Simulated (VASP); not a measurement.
# LuZn (Pm-3m) in VASP: notebook

LuZn is run at these levels: r2SCAN; tasks: single point.

Program: VASP 6.6.1. These are calculated values, not measurements. Logs are shortened: lines on timing, memory, paths and dates and some standing lists are left out, and cuts for length are marked.

### 1 The cell of the first run

It takes space group Pm-3m (No. 221, cubic). The conventional cell has a = 3.483 Å, b = 3.483 Å, c = 3.483 Å, α = 90.00°, β = 90.00°, γ = 90.00°. Within 4.0 Å of Lu (site symmetry m-3m) lie 8 Zn at 3.02 Å and 6 Lu at 3.48 Å. Within 4.0 Å of Zn (site symmetry m-3m) lie 8 Lu at 3.02 Å and 6 Zn at 3.48 Å.

### 2 Single point, r2SCAN

POSCAR

```
LuZn
1.0
    3.4826611200      0.0000000000      0.0000000000
    0.0000000000      3.4826611200      0.0000000000
    0.0000000000      0.0000000000      3.4826611200
Lu Zn
1 1
Direct
    0.0000000000      0.0000000000      0.0000000000
    0.5000000000      0.5000000000      0.5000000000
```

INCAR.step1

```
SYSTEM = LuZn
PREC = Accurate
ENCUT = 520
ISMEAR = -1
SIGMA = 0.1
LREAL = .FALSE.
LASPH = .TRUE.
NELM = 60
NBANDS = 26
GGA = PE
ALGO = Normal
EDIFF = 1E-4
LWAVE = .TRUE.
LCHARG = .FALSE.
```

INCAR.step2

```
SYSTEM = LuZn
PREC = Accurate
ENCUT = 520
EDIFF = 1E-6
ISMEAR = -1
SIGMA = 0.1
LREAL = .FALSE.
LASPH = .TRUE.
NELM = 60
ALGO = Normal
ISIF = 2
LWAVE = .FALSE.
LCHARG = .FALSE.
METAGGA = R2SCAN
LMIXTAU = .TRUE.
NBANDS = 26
ISTART = 1
```

KPOINTS

```
regular mesh
0
G
  10 10 10
  0 0 0
```

Potentials or basis: VASP PAW PBE potentials, release 64 (Lu, Zn).

Started as:

```console
$ cat potpaw_PBE.64/Lu/POTCAR potpaw_PBE.64/Zn/POTCAR > POTCAR
$ cp INCAR.step1 INCAR
$ mpirun -np 1 vasp_std > vasp.out
$ cp INCAR.step2 INCAR
$ mpirun -np 1 vasp_std > vasp.out
```

OUTCAR:

```text
SYSTEM = LuZn
   PREC = Accurate
   ENCUT = 520
   EDIFF = 1E-6
   ISMEAR = -1
   LREAL = .FALSE.
   LASPH = .TRUE.
   NELM = 60
   ISIF = 2
   METAGGA = R2SCAN
   ISTART = 1

 ion  position               nearest neighbor table
   1  0.000  0.000  0.000-   2 3.02   2 3.02   2 3.02   2 3.02   2 3.02   2 3.02   2 3.02   2 3.02

   2  0.500  0.500  0.500-   1 3.02   1 3.02   1 3.02   1 3.02   1 3.02   1 3.02   1 3.02   1 3.02

  LATTYP: Found a simple cubic cell.
 ALAT       =     3.4826611200

  Lattice vectors:

 A1 = (   3.4826611200,   0.0000000000,   0.0000000000)
 A2 = (   0.0000000000,   3.4826611200,   0.0000000000)
 A3 = (   0.0000000000,   0.0000000000,   3.4826611200)

Analysis of symmetry for initial positions (statically):
=====================================================================
 Subroutine PRICEL returns:
 Original cell was already a primitive cell.

 Routine SETGRP: Setting up the symmetry group for a
 simple cubic supercell.

 Subroutine GETGRP returns: Found 48 space group operations
 (whereof 48 operations were pure point group operations)
 out of a pool of 48 trial point group operations.

The static configuration has the point symmetry O_h .

Analysis of symmetry for dynamics (positions and initial velocities):
=====================================================================
 Subroutine PRICEL returns:
 Original cell was already a primitive cell.

 Routine SETGRP: Setting up the symmetry group for a
 simple cubic supercell.

 Subroutine GETGRP returns: Found 48 space group operations
 (whereof 48 operations were pure point group operations)
 out of a pool of 48 trial point group operations.

The dynamic configuration has the point symmetry O_h .

 Subroutine INISYM returns: Found 48 space group operations
 (whereof 48 operations are pure point group operations),
 and found     1 'primitive' translations

----------------------------------------------------------------------------------------

                                     Primitive cell

  volume of cell :      42.2409

  direct lattice vectors                    reciprocal lattice vectors
     3.482661120  0.000000000  0.000000000     0.287136751  0.000000000  0.000000000
     0.000000000  3.482661120  0.000000000     0.000000000  0.287136751  0.000000000
     0.000000000  0.000000000  3.482661120     0.000000000  0.000000000  0.287136751

  length of vectors
     3.482661120  3.482661120  3.482661120     0.287136751  0.287136751  0.287136751

  position of ions in fractional coordinates (direct lattice)
     0.000000000  0.000000000  0.000000000
     0.500000000  0.500000000  0.500000000

  ion indices of the primitive-cell ions
   primitive index   ion index
                 1           1
                 2           2

----------------------------------------------------------------------------------------

 KPOINTS: regular mesh

Automatic generation of k-mesh.
 Grid dimensions read from file:
 generate k-points for:   10   10   10

 Generating k-lattice:

  Cartesian coordinates                     Fractional coordinates (reciprocal lattice)
     0.028713675  0.000000000  0.000000000     0.100000000  0.000000000  0.000000000
     0.000000000  0.028713675  0.000000000     0.000000000  0.100000000  0.000000000
     0.000000000  0.000000000  0.028713675     0.000000000  0.000000000  0.100000000

  Length of vectors
     0.028713675  0.028713675  0.028713675

  Shift w.r.t. Gamma in fractional coordinates (k-lattice)
     0.000000000  0.000000000  0.000000000

 Subroutine IBZKPT returns following result:
 ===========================================

 Found     56 irreducible k-points:

 Following reciprocal coordinates:
            Coordinates               Weight
  0.000000  0.000000  0.000000      1.000000
  0.100000  0.000000  0.000000      6.000000
  0.200000  0.000000  0.000000      6.000000
  0.300000  0.000000  0.000000      6.000000
  0.400000  0.000000  0.000000      6.000000
  0.500000  0.000000  0.000000      3.000000
[... 16 lines left out ...]
  0.200000  0.100000  0.100000     24.000000
  0.300000  0.100000  0.100000     24.000000
 [... further k-points ...]
   k-points           NKPTS =     56   k-points in BZ     NKDIM =     56   number of bands    NBANDS=     26
   number of dos      NEDOS =    301   number of ions     NIONS =      2
   total plane-waves  NPLWV =  21952
   dimension x,y,z NGX =    28 NGY =   28 NGZ =   28
   dimension x,y,z NGXF=    56 NGYF=   56 NGZF=   56
   ions per type =               1   1
   NGX,Y,Z   is equivalent  to a cutoff of  13.37, 13.37, 13.37 a.u.
   NGXF,Y,Z  is equivalent  to a cutoff of  26.73, 26.73, 26.73 a.u.
 SYSTEM =  LuZn
   PREC   = accura    normal or accurate (medium, high low for compatibility)
   ISTART =      1    job   : 0-new  1-cont  2-samecut
   ICHARG =      0    charge: 1-file 2-atom 10-const
   ISPIN  =      1    spin polarized calculation?
   LNONCOLLINEAR =      F non collinear calculations
   LSORBIT =      F    spin-orbit coupling
   LASPH  =      T    aspherical Exc in radial PAW
   ENCUT  =  520.0 eV  38.22 Ry    6.18 a.u.   6.48  6.48  6.48*2*pi/ulx,y,z
   NELM   =     60;   NELMIN=  2; NELMDL=  0     # of ELM steps
   EDIFF  = 0.1E-05   stopping-criterion for ELM
   LREAL  =      F    real-space projection
[... 7 lines left out ...]
   TEBEG  =    0.0;   TEEND  =   0.0 temperature during run
   PSTRESS=    0.0 pullay stress
   NELECT =      37.0000    total number of electrons
   NUPDOWN=      -1.0000    fix difference up-down
   EMIN   =  10.00;   EMAX   =-10.00  energy-range for DOS
   EFERMI =   0.00;   METHOD = LEGACY
   ISMEAR =    -1;   SIGMA  =   0.10  broadening in eV -4-tet -1-fermi 0-gaus
   EFERMI_NEDOS =   21; number of points for ismear=-14 and -15
   IALGO  =     38    algorithm
   IMIX   =      4    mixing-type and parameters
     AMIX     =   0.40;   BMIX     =  1.00
     AMIX_MAG =   1.60;   BMIX_MAG =  1.00
  volume/ion in A,a.u.               =      21.12       142.53
  Fermi-wavevector in a.u.,A,eV,Ry     =   1.566381  2.960032 33.382584  2.453551
  Thomas-Fermi vector in A             =   2.668718
   LORBIT       =      0    0 simple, 1 ext, 2 COOP (PROOUT), +10 PAW based schemes
   METAGGA = R2SCAN    functional components
   LHFCALC =     F    Hartree Fock is set to
   AEXX    =    0.0000 exact exchange contribution
   IVDW    =     0    specifies the selected vdW correction
   LEPSILON=     F    determine dielectric tensor
   LRPA    =     F    only Hartree local field effects (RPA)
 non-spin polarized calculation
  energy-cutoff  :      520.00
  volume of cell :       42.24
 maximum number of plane-waves:      1153
 NGX is ok and might be reduce to    28
   NGX = 13   NGY = 13   NGZ = 13

 number of electron      37.0000004 magnetization

 Free energy of the ion-electron system (eV)
  ---------------------------------------------------
  ext. energy  EPLUGINS =         0.00000000
  ---------------------------------------------------
  free energy    TOTEN  =       -47.75952764 eV

  energy without entropy =      -47.71659717  energy(sigma->0) =      -47.73806240

 E-fermi :   2.6257     XC(G=0): -12.2503

 val. band max:        2.6115589388   @ k =   0.5000   0.5000   0.0000
 cond. band min:       2.6259884950   @ k =   0.2000   0.2000   0.2000
 fundamental gap:      0.0144295562
 Fermi energy:         2.6256797135

 k-point     1 :       0.0000    0.0000    0.0000
  band No.  band energies     occupation
      1     -55.5397      2.00000
      2     -25.4376      2.00000
      3     -25.4376      2.00000
      4     -25.4376      2.00000
      5      -5.6993      2.00000
      6      -4.9137      2.00000
[... 18 lines left out ...]
     25       7.9230      0.00000
     26      12.1333      0.00000

 k-point     2 :       0.1000    0.0000    0.0000
  band No.  band energies     occupation
      1     -55.5388      2.00000
      2     -25.4631      2.00000
      3     -25.4355      2.00000
      4     -25.4355      2.00000
      5      -5.5339      2.00000
      6      -4.9072      2.00000
[... 18 lines left out ...]
     25       9.0155      0.00000
     26      12.7830      0.00000

 k-point     3 :       0.2000    0.0000    0.0000
  band No.  band energies     occupation
      1     -55.5364      2.00000
      2     -25.5292      2.00000
      3     -25.4298      2.00000
      4     -25.4298      2.00000
      5      -5.0709      2.00000
      6      -4.8904      2.00000
[... 18 lines left out ...]
     25      10.2654      0.00000
     26      13.6196      0.00000

 k-point     4 :       0.3000    0.0000    0.0000
  band No.  band energies     occupation
      1     -55.5335      2.00000
      2     -25.6096      2.00000
      3     -25.4227      2.00000
      4     -25.4227      2.00000
      5      -4.8696      2.00000
      6      -4.8126      2.00000
[... 18 lines left out ...]
     25      11.5747      0.00000
     26      12.3654      0.00000

 k-point     5 :       0.4000    0.0000    0.0000
  band No.  band energies     occupation
      1     -55.5312      2.00000
      2     -25.6737      2.00000
      3     -25.4170      2.00000
      4     -25.4170      2.00000
      5      -4.8528      2.00000
      6      -4.7543      2.00000
[... 18 lines left out ...]
     25      12.9552      0.00000
     26      12.9552      0.00000

 k-point     6 :       0.5000    0.0000    0.0000
  band No.  band energies     occupation
      1     -55.5303      2.00000
      2     -25.6979      2.00000
      3     -25.4149      2.00000
      4     -25.4149      2.00000
      5      -4.8463      2.00000
      6      -4.7346      2.00000
[... 427 lines left out ...]
 k-point    21 :       0.5000    0.5000    0.0000
  band No.  band energies     occupation
      1     -55.5211      2.00000
      2     -25.6593      2.00000
      3     -25.6593      2.00000
      4     -25.3911      2.00000
      5      -4.9521      2.00000
      6      -4.8518      2.00000
[... 18 lines left out ...]
     25      10.3298      0.00000
     26      10.9313      0.00000

 k-point    22 :       0.1000    0.1000    0.1000
  band No.  band energies     occupation
      1     -55.5370      2.00000
      2     -25.4616      2.00000
      3     -25.4569      2.00000
      4     -25.4569      2.00000
      5      -5.2212      2.00000
      6      -4.8721      2.00000
[... 18 lines left out ...]
     25       9.3204      0.00000
     26      14.2874      0.00000

 k-point    23 :       0.2000    0.1000    0.1000
  band No.  band energies     occupation
      1     -55.5346      2.00000
      2     -25.5239      2.00000
      3     -25.4536      2.00000
      4     -25.4510      2.00000
      5      -4.8773      2.00000
      6      -4.8582      2.00000
[... 18 lines left out ...]
     25      10.2898      0.00000
     26      14.1984      0.00000

 k-point    24 :       0.3000    0.1000    0.1000
  band No.  band energies     occupation
      1     -55.5317      2.00000
      2     -25.6034      2.00000
      3     -25.4459      2.00000
      4     -25.4437      2.00000
      5      -4.8411      2.00000
      6      -4.7859      2.00000
[... 18 lines left out ...]
     25      11.5192      0.00000
     26      13.1841      0.00000

 [... further k-points ...]
[... 5 lines left out ...]
  --------------------------------------------------------------------------------------
  -------------------------------------------------------------------------------------
  Total       -0.2341380     -0.2341380     -0.2341380      0.0000000     -0.0000000      0.0000000
  in kB       -8.8807334     -8.8807334     -8.8807334      0.0000000     -0.0000000      0.0000000
  external PRESSURE =      -8.8807334 kB  Pullay stress =       0.0000000 kB

 VOLUME and BASIS-vectors are now :
 -----------------------------------------------------------------------------
  energy-cutoff  :      520.00
  volume of cell :       42.24
      direct lattice vectors                 reciprocal lattice vectors
     3.482661120  0.000000000  0.000000000     0.287136751  0.000000000  0.000000000
     0.000000000  3.482661120  0.000000000     0.000000000  0.287136751  0.000000000
     0.000000000  0.000000000  3.482661120     0.000000000  0.000000000  0.287136751

 POSITION                                       TOTAL-FORCE (eV/Angst)
 -----------------------------------------------------------------------------------
      0.00000      0.00000      0.00000         0.000000      0.000000      0.000000
      1.74133      1.74133      1.74133         0.000000      0.000000      0.000000
 -----------------------------------------------------------------------------------
    total drift:                               -0.000000      0.000000      0.000000

  FREE ENERGIE OF THE ION-ELECTRON SYSTEM (eV)
  ---------------------------------------------------
  free  energy   TOTEN  =       -47.7595276351 eV

  energy  without entropy=      -47.7165971691  energy(sigma->0) =      -47.73806240
```

It took 10 min on 1 thread of Intel Xeon 8259CL, shared host; peak memory 0.22 GiB.

Results:

| Item | Value |
| --- | --- |
| Free energy | -47.7595 eV |
| Pressure | -0.9 GPa |
| Band gap on the k mesh | zero (an odd number of electrons rules out a gap without spin polarisation) |

Levels at points of the mesh, in eV from the Fermi level:
| k point | band 16 | band 17 | band 18 | band 19 | band 20 | band 21 | band 22 | band 23 |
| --- | --- | --- | --- | --- | --- | --- | --- | --- |
| (0.00, 0.00, 0.00) | -5.37 | -5.34 | 0.24 | 0.24 | 5.09 | 5.09 | 5.09 | 5.30 |
| (0.50, 0.00, 0.00) | -5.33 | -4.62 | -4.41 | 0.81 | 1.84 | 1.84 | 5.46 | 6.65 |
| (0.50, 0.50, 0.00) | -5.33 | -4.20 | -0.66 | -0.66 | -0.01 | 3.51 | 3.51 | 6.84 |
| (0.50, 0.50, 0.50) | -5.34 | -2.09 | -2.09 | -2.09 | 0.04 | 5.23 | 5.23 | 5.23 |

Caveat: the PAW data sets were made with another functional, which shifts forces and pressure a little; spin-orbit coupling is left out, which moves the levels of the heavy elements.

### 3 Single point, r2SCAN

This run uses another cell than the first one, of 21.53 Å³/atom.

POSCAR

```
LuZn
1.0
    3.5052764400      0.0000000000      0.0000000000
    0.0000000000      3.5052764400      0.0000000000
    0.0000000000      0.0000000000      3.5052764400
Lu Zn
1 1
Direct
    0.0000000000      0.0000000000      0.0000000000
    0.5000000000      0.5000000000      0.5000000000
```

INCAR.step1

```
ALGO = Normal
EDIFF = 1E-4
ENCUT = 520
GGA = PE
ISMEAR = -1
LASPH = T
LCHARG = F
LREAL = F
LWAVE = T
NBANDS = 26
NELM = 100
PREC = Accurate
SIGMA = 0.1
```

INCAR.step2

```
ALGO = Normal
EDIFF = 1E-6
ENCUT = 520
ISIF = 2
ISMEAR = -1
ISTART = 1
LASPH = T
LCHARG = F
LMIXTAU = T
LREAL = F
LWAVE = F
METAGGA = R2SCAN
NBANDS = 26
NELM = 100
PREC = Accurate
SIGMA = 0.1
```

KPOINTS

```
k-points
0
Gamma
  10 10 10
```

Potentials or basis: VASP PAW PBE potentials, release 64 (Lu, Zn).

Started as:

```console
$ cat potpaw_PBE.64/Lu/POTCAR potpaw_PBE.64/Zn/POTCAR > POTCAR
$ cp INCAR.step1 INCAR
$ mpirun -np 1 vasp_std > vasp.out
$ cp INCAR.step2 INCAR
$ mpirun -np 1 vasp_std > vasp.out
```

OUTCAR:

```text
EDIFF = 1E-6
   ENCUT = 520
   ISIF = 2
   ISMEAR = -1
   ISTART = 1
   LASPH = T
   LREAL = F
   METAGGA = R2SCAN
   NELM = 100
   PREC = Accurate

 ion  position               nearest neighbor table
   1  0.000  0.000  0.000-   2 3.04   2 3.04   2 3.04   2 3.04   2 3.04   2 3.04   2 3.04   2 3.04

   2  0.500  0.500  0.500-   1 3.04   1 3.04   1 3.04   1 3.04   1 3.04   1 3.04   1 3.04   1 3.04

  LATTYP: Found a simple cubic cell.
 ALAT       =     3.5052764400

  Lattice vectors:

[... 883 lines left out ...]
------------------------ aborting loop because EDIFF is reached ----------------------------------------

  FORCE on cell =-STRESS in cart. coord.  units (eV):
  Direction    XX          YY          ZZ          XY          YZ          ZX
  --------------------------------------------------------------------------------------
  -------------------------------------------------------------------------------------
  Total       -0.6085499     -0.6085499     -0.6085499      0.0000000      0.0000000     -0.0000000
  in kB      -22.6381002    -22.6381002    -22.6381002      0.0000000      0.0000000     -0.0000000
  external PRESSURE =     -22.6381002 kB  Pullay stress =       0.0000000 kB

 VOLUME and BASIS-vectors are now :
 -----------------------------------------------------------------------------
  energy-cutoff  :      520.00
  volume of cell :       43.07
      direct lattice vectors                 reciprocal lattice vectors
     3.505276440  0.000000000  0.000000000     0.285284204  0.000000000  0.000000000
     0.000000000  3.505276440  0.000000000     0.000000000  0.285284204  0.000000000
     0.000000000  0.000000000  3.505276440     0.000000000  0.000000000  0.285284204

 POSITION                                       TOTAL-FORCE (eV/Angst)
 -----------------------------------------------------------------------------------
      0.00000      0.00000      0.00000         0.000000      0.000000      0.000000
      1.75264      1.75264      1.75264         0.000000      0.000000      0.000000
 -----------------------------------------------------------------------------------
    total drift:                               -0.000000      0.000000      0.000000

  FREE ENERGIE OF THE ION-ELECTRON SYSTEM (eV)
  ---------------------------------------------------
  free  energy   TOTEN  =       -47.7520722805 eV

  energy  without entropy=      -47.7096096557  energy(sigma->0) =      -47.73084097
```

It took 9.8 min on 1 thread of Intel Xeon 8259CL, shared host; peak memory 0.23 GiB.

Results:

- Free energy: -47.7521 eV
- Pressure: -2.3 GPa
- Band gap on the k mesh: zero (an odd number of electrons rules out a gap without spin polarisation)

Caveat: the PAW data sets were made with another functional, which shifts forces and pressure a little; spin-orbit coupling is left out, which moves the levels of the heavy elements.
